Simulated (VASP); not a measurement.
# CoGe2 (Cmce) in VASP: further runs

The runs below take CoGe2 through single point, with PBEsol.

Program: VASP 6.6.1. These are calculated values, not measurements. Logs are shortened: lines on timing, memory, paths and dates and some standing lists are left out, and cuts for length are marked.

## Step 1: The cell of the first run

Symmetry: Cmce, No. 64, orthorhombic system. Conventional cell: a = 10.640 Å, b = 5.533 Å, c = 5.540 Å, α = 90.00°, β = 90.00°, γ = 90.00°. Within 3.2 Å of Co (site symmetry 2) lie 8 Ge at 2.41 to 2.43 Å and 1 Co at 2.49 Å. Within 3.2 Å of Ge (site symmetry m) lie 4 Co at 2.43 Å and 7 Ge at 2.48 to 2.95 Å. Ge (site symmetry 2) has 4 Co at 2.41 to 2.42 Å and 6 Ge at 2.76 to 2.77 Å within 3.2 Å.

## Step 2: Single point, PBEsol (13.59 Å³/atom)

INCAR

```
SYSTEM = CoGe2
ALGO = Fast ; EDIFF = 1E-6
ENCUT = 520 ; GGA = PS
ISIF = 2 ; ISMEAR = 0
LASPH = .True. ; LCHARG = .False.
LREAL = .False. ; LWAVE = .False.
NBANDS = 86 ; NELM = 80
PREC = Accurate ; SIGMA = 0.1
```

KPOINTS

```
k-points
0
Gamma
  8 8 6
  0 0 0
```

POSCAR

```
CoGe2
1.0
    5.3200236176     -2.7665686047      0.0000000000
    5.3200236176      2.7665686047      0.0000000000
    0.0000000000      0.0000000000      5.5404191708
Co Ge
4 8
Direct
    0.6169635882      0.6169635882      0.0000000000
    0.1169635882      0.1169635882      0.5000000000
    0.3830364118      0.3830364118      0.0000000000
    0.8830364118      0.8830364118      0.5000000000
    0.6580550712      0.3419449288      0.6581411466
    0.3419449288      0.6580550712      0.3418588534
    0.8419449288      0.1580550712      0.1581411466
    0.1580550712      0.8419449288      0.8418588534
    1.0019559498      0.4980440502      0.7500000000
    0.4980440502      1.0019559498      0.2500000000
   -0.0019559498      0.5019559498      0.2500000000
    0.5019559498     -0.0019559498      0.7500000000
```

Potentials or basis: VASP PAW PBE potentials, release 64 (Co, Ge_d).

On the command line:

```bash
cat potpaw_PBE.64/Co/POTCAR potpaw_PBE.64/Ge_d/POTCAR > POTCAR
mpirun -np 1 vasp_std > vasp.out
```

OUTCAR:

```text
SYSTEM = CoGe2
   EDIFF = 1E-6
   ENCUT = 520
   GGA = PS
   ISIF = 2
   ISMEAR = 0
   LASPH = .True.
   LREAL = .False.
   NELM = 80
   PREC = Accurate

 ion  position               nearest neighbor table
   1  0.617  0.617  0.000-  11 2.41  12 2.41   9 2.42  10 2.42   7 2.43   8 2.43   5 2.43   6 2.43
                             3 2.49
   2  0.117  0.117  0.500-   9 2.41  10 2.41  11 2.42  12 2.42   5 2.43   6 2.43   7 2.43   8 2.43
                             4 2.49
   3  0.383  0.383  0.000-   9 2.41  10 2.41  11 2.42  12 2.42   7 2.43   8 2.43   5 2.43   6 2.43
                             1 2.49
   4  0.883  0.883  0.500-  11 2.41  12 2.41   9 2.42  10 2.42   5 2.43   6 2.43   7 2.43   8 2.43
                             2 2.49
   5  0.658  0.342  0.658-   2 2.43   4 2.43   3 2.43   1 2.43   6 2.48   9 2.76  12 2.76
   6  0.342  0.658  0.342-   2 2.43   4 2.43   3 2.43   1 2.43   5 2.48  10 2.76  11 2.76
   7  0.842  0.158  0.158-   1 2.43   3 2.43   2 2.43   4 2.43   8 2.48  10 2.76  11 2.76
   8  0.158  0.842  0.842-   1 2.43   3 2.43   2 2.43   4 2.43   7 2.48   9 2.76  12 2.76
   9  0.002  0.498  0.750-   2 2.41   3 2.41   1 2.42   4 2.42   5 2.76   8 2.76  12 2.77  12 2.77
                            11 2.77  11 2.77
  10  0.498  0.002  0.250-   2 2.41   3 2.41   1 2.42   4 2.42   6 2.76   7 2.76  11 2.77  11 2.77
                            12 2.77  12 2.77
  11  0.998  0.502  0.250-   1 2.41   4 2.41   3 2.42   2 2.42   6 2.76   7 2.76  10 2.77  10 2.77
                             9 2.77   9 2.77
  12  0.502  0.998  0.750-   1 2.41   4 2.41   3 2.42   2 2.42   5 2.76   8 2.76   9 2.77   9 2.77
                            10 2.77  10 2.77

  LATTYP: Found a base centered orthorhombic cell.
 ALAT       =     5.5331372094
 B/A-ratio  =     1.9229682606
 C/A-ratio  =     1.0013160638

  Lattice vectors:

 A1 = (  -5.3200236176,  -2.7665686047,   0.0000000000)
 A2 = (   5.3200236176,  -2.7665686047,   0.0000000000)
 A3 = (   0.0000000000,   0.0000000000,   5.5404191708)

Analysis of symmetry for initial positions (statically):
=====================================================================
 Subroutine PRICEL returns:
 Original cell was already a primitive cell.

 Routine SETGRP: Setting up the symmetry group for a
 base centered orthorhombic supercell.

 Subroutine GETGRP returns: Found  8 space group operations
 (whereof  4 operations were pure point group operations)
 out of a pool of  8 trial point group operations.

The static configuration has the point symmetry C_2h.
 The point group associated with its full space group is D_2h.

Analysis of symmetry for dynamics (positions and initial velocities):
=====================================================================
 Subroutine PRICEL returns:
 Original cell was already a primitive cell.

 Routine SETGRP: Setting up the symmetry group for a
 base centered orthorhombic supercell.

 Subroutine GETGRP returns: Found  8 space group operations
 (whereof  4 operations were pure point group operations)
 out of a pool of  8 trial point group operations.

The dynamic configuration has the point symmetry C_2h.
 The point group associated with its full space group is D_2h.

 Subroutine INISYM returns: Found  8 space group operations
 (whereof  4 operations are pure point group operations),
 and found     1 'primitive' translations

----------------------------------------------------------------------------------------

                                     Primitive cell

  volume of cell :     163.0901

  direct lattice vectors                    reciprocal lattice vectors
     5.320023618 -2.766568605  0.000000000     0.093984545 -0.180729297  0.000000000
     5.320023618  2.766568605  0.000000000     0.093984545  0.180729297  0.000000000
     0.000000000  0.000000000  5.540419171     0.000000000  0.000000000  0.180491759

  length of vectors
     5.996378335  5.996378335  5.540419171     0.203706096  0.203706096  0.180491759

  position of ions in fractional coordinates (direct lattice)
     0.616963588  0.616963588  0.000000000
     0.116963588  0.116963588  0.500000000
     0.383036412  0.383036412  0.000000000
     0.883036412  0.883036412  0.500000000
     0.658055071  0.341944929  0.658141147
     0.341944929  0.658055071  0.341858853
     0.841944929  0.158055071  0.158141147
[... 33 lines left out ...]
     0.011748068  0.022591162  0.000000000    -0.000000000  0.125000000  0.000000000
     0.000000000  0.000000000  0.030081960     0.000000000  0.000000000  0.166666667

  Length of vectors
     0.025463262  0.025463262  0.030081960

  Shift w.r.t. Gamma in fractional coordinates (k-lattice)
     0.000000000  0.000000000  0.000000000

 Subroutine IBZKPT returns following result:
 ===========================================

 Found     84 irreducible k-points:

 Following reciprocal coordinates:
            Coordinates               Weight
  0.000000  0.000000  0.000000      1.000000
  0.125000 -0.000000  0.000000      4.000000
  0.250000 -0.000000  0.000000      4.000000
  0.375000  0.000000  0.000000      4.000000
  0.500000 -0.000000  0.000000      2.000000
  0.125000  0.125000  0.000000      2.000000
[... 16 lines left out ...]
  0.125000 -0.000000  0.166667      8.000000
  0.250000 -0.000000  0.166667      8.000000
 [... further k-points ...]
   k-points           NKPTS =     84   k-points in BZ     NKDIM =     84   number of bands    NBANDS=     86
   number of dos      NEDOS =    301   number of ions     NIONS =     12
   total plane-waves  NPLWV =  96768
   dimension x,y,z NGX =    48 NGY =   48 NGZ =   42
   dimension x,y,z NGXF=    96 NGYF=   96 NGZF=   84
   ions per type =               4   8
   NGX,Y,Z   is equivalent  to a cutoff of  13.31, 13.31, 12.60 a.u.
   NGXF,Y,Z  is equivalent  to a cutoff of  26.62, 26.62, 25.21 a.u.
 SYSTEM =  CoGe2
   PREC   = accura    normal or accurate (medium, high low for compatibility)
   ISTART =      0    job   : 0-new  1-cont  2-samecut
   ICHARG =      2    charge: 1-file 2-atom 10-const
   ISPIN  =      1    spin polarized calculation?
   LNONCOLLINEAR =      F non collinear calculations
   LSORBIT =      F    spin-orbit coupling
   LASPH  =      T    aspherical Exc in radial PAW
   ENCUT  =  520.0 eV  38.22 Ry    6.18 a.u.  11.15 11.15 10.30*2*pi/ulx,y,z
   NELM   =     80;   NELMIN=  2; NELMDL= -5     # of ELM steps
   EDIFF  = 0.1E-05   stopping-criterion for ELM
   LREAL  =      F    real-space projection
   EDIFFG = 0.1E-04   stopping-criterion for IOM
   NSW    =      0    number of steps for IOM
   IBRION =     -1    ionic relax: 0-MD 1-quasi-New 2-CG
   NFREE  =      0    steps in history (QN), initial steepest desc. (CG)
   ISIF   =      2    stress and relaxation
   ISYM   =      2    0-nonsym 1-usesym 2-fastsym
   POTIM  = 0.5000    time-step for ionic-motion
   TEBEG  =    0.0;   TEEND  =   0.0 temperature during run
   PSTRESS=    0.0 pullay stress
   NELECT =     148.0000    total number of electrons
   NUPDOWN=      -1.0000    fix difference up-down
   EMIN   =  10.00;   EMAX   =-10.00  energy-range for DOS
   EFERMI =   0.00;   METHOD = LEGACY
   ISMEAR =     0;   SIGMA  =   0.10  broadening in eV -4-tet -1-fermi 0-gaus
   EFERMI_NEDOS =   21; number of points for ismear=-14 and -15
   IALGO  =     68    algorithm
   IMIX   =      4    mixing-type and parameters
     AMIX     =   0.40;   BMIX     =  1.00
     AMIX_MAG =   1.60;   BMIX_MAG =  1.00
  volume/ion in A,a.u.               =      13.59        91.72
  Fermi-wavevector in a.u.,A,eV,Ry     =   1.584964  2.995149 34.179363  2.512112
  Thomas-Fermi vector in A             =   2.684502
   LORBIT       =      0    0 simple, 1 ext, 2 COOP (PROOUT), +10 PAW based schemes
   GGA     = PS    functional components
   LHFCALC =     F    Hartree Fock is set to
   AEXX    =    0.0000 exact exchange contribution
   IVDW    =     0    specifies the selected vdW correction
   LEPSILON=     F    determine dielectric tensor
   LRPA    =     F    only Hartree local field effects (RPA)
 non-spin polarized calculation
 RMM-DIIS sequential band-by-band and
 Gauss-broadening in eV      SIGMA  =   0.10
  energy-cutoff  :      520.00
  volume of cell :      163.09
 maximum number of plane-waves:      4425
 NGX is ok and might be reduce to    48
   NGX = 23   NGY = 23   NGZ = 21

 number of electron     147.9999997 magnetization

 Free energy of the ion-electron system (eV)
  ---------------------------------------------------
  ext. energy  EPLUGINS =         0.00000000
  ---------------------------------------------------
  free energy    TOTEN  =       -73.25264581 eV

  energy without entropy =      -73.23054460  energy(sigma->0) =      -73.24159520

 E-fermi :   9.1779     XC(G=0): -12.8014

 val. band max:        9.1766388451   @ k =   0.3750   0.1250   0.0000
 cond. band min:       9.1793592997   @ k =   0.0000   0.0000   0.3333
 fundamental gap:      0.0027204546
 Fermi energy:         9.1779107969

 k-point     1 :       0.0000    0.0000    0.0000
  band No.  band energies     occupation
      1     -15.4012      2.00000
      2     -15.3687      2.00000
      3     -15.3479      2.00000
      4     -15.3426      2.00000
      5     -15.3407      2.00000
      6     -15.3337      2.00000
[... 2125 lines left out ...]
     85      14.1232      0.00000
     86      14.4705      0.00000

 [... further k-points ...]

------------------------ aborting loop because EDIFF is reached ----------------------------------------

  FORCE on cell =-STRESS in cart. coord.  units (eV):
  Direction    XX          YY          ZZ          XY          YZ          ZX
  --------------------------------------------------------------------------------------
  -------------------------------------------------------------------------------------
  Total        4.9561805      4.9347544      4.9003702      0.0000000      0.0000000      0.0000000
  in kB       48.6889119     48.4784249     48.1406391      0.0000000      0.0000000      0.0000000
  external PRESSURE =      48.4359920 kB  Pullay stress =       0.0000000 kB

 VOLUME and BASIS-vectors are now :
 -----------------------------------------------------------------------------
  energy-cutoff  :      520.00
  volume of cell :      163.09
      direct lattice vectors                 reciprocal lattice vectors
     5.320023618 -2.766568605  0.000000000     0.093984545 -0.180729297  0.000000000
     5.320023618  2.766568605  0.000000000     0.093984545  0.180729297  0.000000000
     0.000000000  0.000000000  5.540419171     0.000000000  0.000000000  0.180491759

 POSITION                                       TOTAL-FORCE (eV/Angst)
 -----------------------------------------------------------------------------------
      6.56452      0.00000      0.00000        -0.001532      0.000000     -0.000000
      1.24450      0.00000      2.77021        -0.001532      0.000000     -0.000000
      4.07553      0.00000      0.00000         0.001532      0.000000     -0.000000
      9.39555      0.00000      2.77021         0.001532      0.000000     -0.000000
      5.32002     -0.87454      3.64638         0.000000     -0.003599      0.004034
      5.32002      0.87454      1.89404         0.000000      0.003599     -0.004034
      5.32002     -1.89203      0.87617         0.000000      0.003599      0.004034
      5.32002      1.89203      4.66425         0.000000     -0.003599     -0.004034
      2.66001      1.37246      4.15531         0.000000      0.001262     -0.000000
      2.66001     -1.37246      1.38510         0.000000     -0.001262     -0.000000
      7.98004     -1.37246      1.38510         0.000000     -0.001262     -0.000000
      7.98004      1.37246      4.15531         0.000000      0.001262     -0.000000
 -----------------------------------------------------------------------------------
    total drift:                                0.000000      0.000000      0.000000

  FREE ENERGIE OF THE ION-ELECTRON SYSTEM (eV)
  ---------------------------------------------------
  free  energy   TOTEN  =       -73.2526458060 eV

  energy  without entropy=      -73.2305446013  energy(sigma->0) =      -73.24159520
```

Wall time 37 min (1 thread of Oxide Virtual Turin-like, shared host); peak memory 0.85 GiB.

Results:

```
Free energy            : -73.2526 eV
Pressure               : 4.8 GPa
Largest force          : 0.005 eV/Å
Band gap on the k mesh : zero (bands 74 and 75 overlap by 0.30 eV)
```

Forces on the atoms (eV/Å):
```
Co  -0.002  0.000  0.000
Co  -0.002  0.000  0.000
Co   0.002  0.000  0.000
Co   0.002  0.000  0.000
Ge   0.000 -0.004  0.004
Ge   0.000  0.004 -0.004
Ge   0.000  0.004  0.004
Ge   0.000 -0.004 -0.004
Ge   0.000  0.001  0.000
Ge   0.000 -0.001  0.000
Ge   0.000 -0.001  0.000
Ge   0.000  0.001  0.000
```

Caveat: the cell stands under pressure; the PAW data sets were made with another functional, which shifts forces and pressure a little; the run has no spin polarisation.

## Step 3: Single point, PBEsol

This run uses another cell than the first one, of 14.01 Å³/atom.

INCAR

```
PREC = Accurate
ENCUT = 520
EDIFF = 1E-6
ISMEAR = 0
SIGMA = 0.1
LREAL = False
LASPH = True
NELM = 100
ALGO = Fast
ISIF = 2
LWAVE = False
LCHARG = True
GGA = PS
LELF = True
LVHAR = True
NBANDS = 86
```

KPOINTS

```
regular mesh
0
Gamma
  8 8 6
```

POSCAR

```
CoGe2
1.0
    5.3788775195     -2.7937009206      0.0000000000
    5.3788775195      2.7937009206      0.0000000000
    0.0000000000      0.0000000000      5.5944104626
Co Ge
4 8
Direct
    0.6167209509      0.6167209509      0.0000000000
    0.1167209509      0.1167209509      0.5000000000
    0.3832790491      0.3832790491      0.0000000000
    0.8832790491      0.8832790491      0.5000000000
    0.6586579751      0.3413420249      0.6587037383
    0.3413420249      0.6586579751      0.3412962617
    0.8413420249      0.1586579751      0.1587037383
    0.1586579751      0.8413420249      0.8412962617
    1.0018959477      0.4981040523      0.7500000000
    0.4981040523      1.0018959477      0.2500000000
   -0.0018959477      0.5018959477      0.2500000000
    0.5018959477     -0.0018959477      0.7500000000
```

Potentials or basis: VASP PAW PBE potentials, release 64 (Co, Ge_d).

On the command line:

```bash
cat potpaw_PBE.64/Co/POTCAR potpaw_PBE.64/Ge_d/POTCAR > POTCAR
mpirun -np 1 vasp_std > vasp.out
```

Run time: 65 min. Hardware: 1 thread of Oxide Virtual Turin-like, shared host; peak memory 0.87 GiB.

The run converged. Its results:

```yaml
Free_energy: -73.3294 eV
Pressure: 0.6 GPa
Largest_force: 0.006 eV/Å
Band_gap_on_the_k_mesh: zero (bands 74 and 75 overlap by 0.28 eV)
```

Forces in eV/Å, atoms in the order of the input:
```
Co   0.000  0.000  0.000
Co   0.000  0.000  0.000
Co   0.000  0.000  0.000
Co   0.000  0.000  0.000
Ge   0.000 -0.005  0.004
Ge   0.000  0.005 -0.004
Ge   0.000  0.005  0.004
Ge   0.000 -0.005 -0.004
Ge   0.000  0.003  0.000
Ge   0.000 -0.003  0.000
Ge   0.000 -0.003  0.000
Ge   0.000  0.003  0.000
```

Levels at points of the mesh, in eV from the Fermi level:
```tsv
k point	band 71	band 72	band 73	band 74	band 75	band 76	band 77	band 78
(0.00, 0.00, 0.00)	-0.40	-0.36	-0.36	-0.29	0.27	0.33	0.40	0.75
(0.50, 0.00, 0.00)	-0.36	-0.36	-0.27	-0.27	0.22	0.22	1.53	1.53
(0.50, 0.50, 0.00)	-1.11	-1.11	-0.97	-0.67	0.65	0.86	1.07	1.27
(0.00, 0.00, 0.50)	-0.40	-0.40	-0.18	-0.18	-0.13	-0.13	3.16	3.16
(0.50, 0.00, 0.50)	-0.97	-0.97	-0.35	-0.35	1.74	1.74	1.85	1.85
(0.50, 0.50, 0.50)	-0.11	-0.11	0.10	0.10	0.30	0.30	0.59	0.59
```

Caveat: the PAW data sets were made with another functional, which shifts forces and pressure a little; the run has no spin polarisation.
